Sputtered bismuth films, 100 nm thick under a 2 nm gold cap, were examined by X-ray diffraction with Cu Kα radiation, and the hexagonal lattice constants were refined from the patterns ("Tunable room temperature nonlinear Hall effect from the surfaces of elementary bismuth thin films", 2023, arXiv:2310.15225). Values are given for the film as deposited and after 3 h in vacuum at 200 °C.

| quantity, as the paper describes it | measured | unit | conditions | method | source |
| --- | --- | --- | --- | --- | --- |
| a, hexagonal cell, as-deposited film | 4.54 | Å | – | X-ray diffraction, Cu K-alpha; as-deposited polycrystalline thin film with (001) hexagonal texture | this paper |
| c, hexagonal cell, as-deposited film | 11.89 | Å | – | X-ray diffraction, Cu K-alpha; as-deposited polycrystalline thin film with (001) hexagonal texture | this paper |
| a, hexagonal cell, annealed film | 4.54 | Å | – | X-ray diffraction, Cu K-alpha; polycrystalline thin film vacuum annealed at 200 C for 3 h | this paper |
| c, hexagonal cell, annealed film | 11.87 | Å | – | X-ray diffraction, Cu K-alpha; polycrystalline thin film vacuum annealed at 200 C for 3 h | this paper |

The authors regard the lattice as unchanged by annealing and free of residual stress. They give no uncertainties for the film values, but the database values they set beside them, 4.54 and 11.86 Å, are close, and the Au₂Bi islands formed on annealing are a separate phase. The films can therefore stand for the bulk crystal.

The target is a mean miss of 0.5 % or less over a and c. A tighter one would mean little here: the calculations hold the nuclei static, whereas the films were presumably at room temperature, which alone can lengthen c by about that much. They also omit spin-orbit coupling, which is strong in bismuth. VASP relaxed cell and atoms at five levels.

| quantity | level | computed | measured | computed − measured |
| --- | --- | --- | --- | --- |
| a, as-deposited film; a, annealed film (Å) | PBE, coarse k mesh, 300 eV | 4.614 | 4.54; 4.54 | +0.074 (+1.6 %); +0.074 (+1.6 %) |
|  | LDA | 4.501 |  | −0.039 (−0.9 %); −0.039 (−0.9 %) |
|  | PBE | 4.587 |  | +0.047 (+1.0 %); +0.047 (+1.0 %) |
|  | PBEsol | 4.527 |  | −0.013 (−0.3 %); −0.013 (−0.3 %) |
|  | PBE+D3(BJ) | 4.536 |  | −0.004 (−0.1 %); −0.004 (−0.1 %) |
| c, as-deposited film; c, annealed film (Å) | PBE, coarse k mesh, 300 eV | 11.921 | 11.89; 11.87 | +0.031 (+0.3 %); +0.051 (+0.4 %) |
|  | LDA | 11.480 |  | −0.410 (−3.4 %); −0.390 (−3.3 %) |
|  | PBE | 12.110 |  | +0.220 (+1.9 %); +0.240 (+2.0 %) |
|  | PBEsol | 11.622 |  | −0.268 (−2.3 %); −0.248 (−2.1 %) |
|  | PBE+D3(BJ) | 11.637 |  | −0.253 (−2.1 %); −0.233 (−2.0 %) |

The first rung, PBE with a 5×5×5 mesh and a 300 eV cutoff, took about a minute of CPU time. Its mean miss is 1.0 %, which fails the target, with c almost right and a too long. The later rungs use a 10×10×10 mesh, 600 eV and a dataset with the 5d electrons in the valence; each took roughly 9 to 14 minutes for two relaxations in a row, on other processors than the first rung.

LDA usually binds too strongly, so it should mark the short side. It does: c falls 3.3 to 3.4 % short and the mean miss is 2.1 %. A gradient correction should cure the overbinding.

PBE at the finer settings is run on the two-atom rhombohedral cell. `ISIF = 3` frees both cell and atoms. In the final lattice vectors, a is twice the first x component and c three times the common z component.

The input:

```
=== INCAR ===
SYSTEM = Bi
ALGO     = Normal         ! electronic algorithm
EDIFF    = 1E-7           ! SCF threshold, eV
EDIFFG   = -0.005         ! ionic threshold
ENCUT    = 600            ! plane-wave cutoff, eV
GGA      = PE             ! functional
IBRION   = 2              ! ionic algorithm
ISIF     = 3              ! what is computed and relaxed
ISMEAR   = 1              ! smearing method
LASPH    = .TRUE.         ! aspherical terms in the spheres
LCHARG   = .FALSE.        ! write CHGCAR
LREAL    = .FALSE.        ! projectors in reciprocal space
LWAVE    = .FALSE.        ! write WAVECAR
NELM     = 80             ! most SCF steps
NSW      = 90             ! ionic steps
PREC     = Accurate       ! precision mode
SIGMA    = 0.1            ! smearing width, eV
=== KPOINTS ===
k-points
0
G
  10 10 10
  0 0 0
=== POSCAR ===
Bi
1.0
    2.2931602880      1.3239567096      4.0353243739
   -2.2931602880      1.3239567096      4.0353243739
   -0.0000000000     -2.6479134192      4.0353243739
  Bi
     2
Direct
     0.2339004865583630    0.2339004865583630    0.2339004865583630
     0.7660995134416371    0.7660995134416371    0.7660995134416371
=== PAW datasets ===
Bi_d (PBE set)
[the cell comes from an earlier relaxation]
```

Command:

```
mpirun -np 1 vasp_std > vasp.out
```

Printed output ([...] marks what is left out):

```
--- OSZICAR ---
   1 F= -.77770789E+01 E0= -.77770929E+01  d E =-.777708E+01
   2 F= -.77770845E+01 E0= -.77770973E+01  d E =-.558740E-05
--- OUTCAR ---
 Subroutine INISYM returns: Found 12 space group operations
 Found    116 irreducible k-points:
   k-points           NKPTS =    116   k-points in BZ     NKDIM =    116   number of bands    NBANDS=     19
[...]
  in kB       -0.0802929     -0.0802929      0.0952602      0.0000000     -0.0000000      0.0000000
  external PRESSURE =      -0.0217752 kB  Pullay stress =       0.0000000 kB
[...]
 VOLUME and BASIS-vectors are now :
  energy-cutoff  :      600.00
  volume of cell :       73.56
      direct lattice vectors                 reciprocal lattice vectors
     2.293566149  1.324191034  4.036755676     0.218001125  0.125863008  0.082574562
    -2.293566149  1.324191034  4.036755676    -0.218001125  0.125863008  0.082574562
     0.000000000 -2.648382067  4.036755676     0.000000000 -0.251726016  0.082574562
[...]
 POSITION                                       TOTAL-FORCE (eV/Angst)
      0.00000      0.00000      2.83246         0.000000     -0.000000     -0.004353
      0.00000      0.00000      9.27781         0.000000      0.000000      0.004353
[...]
  FREE ENERGIE OF THE ION-ELECTRON SYSTEM (eV)
  free  energy   TOTEN  =        -7.7770844560 eV
  energy  without entropy=       -7.7771230683  energy(sigma->0) =       -7.77709733
[...]
 reached required accuracy - stopping structural energy minimisation
[...]
```

The run used 2.9 min of wall time (2.8 min of CPU time) on 1 MPI rank of AMD EPYC 9R45 (Zen 5), shared host; peak memory 0.32 GiB.

The mean miss is now 1.5 %, with both axes too long. Compared with the first rung, a has shrunk by 0.027 Å and c has grown by 0.189 Å, so the good early c was luck. On its coarse mesh the first rung even shows a gap of 0.31 eV, where the finer runs are metallic. Mesh, cutoff and dataset changed together, and these runs cannot say which mattered most.

PBEsol, built for the lattices of dense solids, should shorten both axes. It brings a to within 0.3 %, but c swings to more than 2 % short, for a mean miss of 1.2 %. The last rung instead keeps PBE and adds the attraction between layers that it lacks, through `IVDW = 12`.

The input, as changes against the previous one (- removed, + added):

```diff
+INCAR: IVDW = 12
-POSCAR: 2.29316 1.32396 4.03532
-POSCAR: -2.29316 1.32396 4.03532
-POSCAR: -0.00000 -2.64791 4.03532
+POSCAR: 2.26627 1.30843 3.88350
+POSCAR: -2.26627 1.30843 3.88350
+POSCAR: -0.00000 -2.61686 3.88350
-POSCAR: 0.23390 0.23390 0.23390
-POSCAR: 0.76610 0.76610 0.76610
+POSCAR: 0.23714 0.23714 0.23714
+POSCAR: 0.76286 0.76286 0.76286
```

Launched with:

```
mpirun -np 1 vasp_std > vasp.out
```

Printed output ([...] marks what is left out):

```
--- OSZICAR ---
   1 F= -.86725144E+01 E0= -.86725673E+01  d E =-.867251E+01
   2 F= -.86725349E+01 E0= -.86725900E+01  d E =-.205480E-04
   3 F= -.86725453E+01 E0= -.86726027E+01  d E =-.308635E-04
--- OUTCAR ---
 Subroutine INISYM returns: Found 12 space group operations
 Found    116 irreducible k-points:
[...]
  in kB      -0.02181    -0.02181    -0.10603     0.00000     0.00000     0.00000
  external pressure =       -0.05 kB  Pullay stress =        0.00 kB
[...]
 VOLUME and BASIS-vectors are now :
  energy-cutoff  :      600.00
  volume of cell :       69.11
      direct lattice vectors                 reciprocal lattice vectors
     2.267863481  1.309351591  3.878951710     0.220471825  0.127289467  0.085933870
    -2.267863481  1.309351591  3.878951710    -0.220471825  0.127289467  0.085933870
     0.000000000 -2.618703182  3.878951710     0.000000000 -0.254578935  0.085933870
[...]
 POSITION                                       TOTAL-FORCE (eV/Angst)
      0.00000     -0.00000      2.75870         0.000000     -0.000000      0.001096
      0.00000     -0.00000      8.87816         0.000000      0.000000     -0.001096
[...]
  FREE ENERGIE OF THE ION-ELECTRON SYSTEM (eV)
  free  energy   TOTEN  =        -8.6725452604 eV
  energy  without entropy=       -8.6727175950  energy(sigma->0) =       -8.67260271
[...]
 reached required accuracy - stopping structural energy minimisation
[...]
```

It took 2.3 min of wall time (2.3 min of CPU time) on 1 MPI rank of Intel Xeon 6975P-C (Granite Rapids), shared host; peak memory 0.36 GiB.

PBE+D3(BJ) matches a to 0.1 %, yet c is still about 2 % short and the mean miss is 1.1 %. The correction shortens c by 0.473 Å, about twice what was needed. Its c lies only 0.015 Å from that of PBEsol, too little to rank the two.

None of the five levels meets the target. Temperature alone is unlikely to rescue the last two: against a reference cell measured, as recalled, near 78 K, the database entry from which the relaxations started (a = 4.535 Å, c = 11.81 Å), their c is still roughly 0.17 to 0.19 Å short (11.64 and 11.62 Å against 11.81 Å). Spin-orbit coupling should weaken the bonds and lengthen the cell, but to help here it would have to act mainly on c, since a already fits. Repeating both relaxations with it would settle this. Relaxations with r2SCAN+rVV10, optB86b-vdW and rev-vdW-DF2 did not finish in time.

The bond lengths show where the trouble sits. Each atom has three near neighbours within its layer and three farther ones in the next, at 3.06 and 3.52 Å in the reference cell. The four finer levels keep the short bond within 0.05 Å. The long contact comes out at 3.58 Å with PBE, 3.446 Å with both PBEsol and PBE+D3(BJ), and 3.409 Å with LDA. The last three thus make the two distances too alike, drawing the layers too close together, while PBE holds them too far apart.

Results with r2SCAN are not shown here.
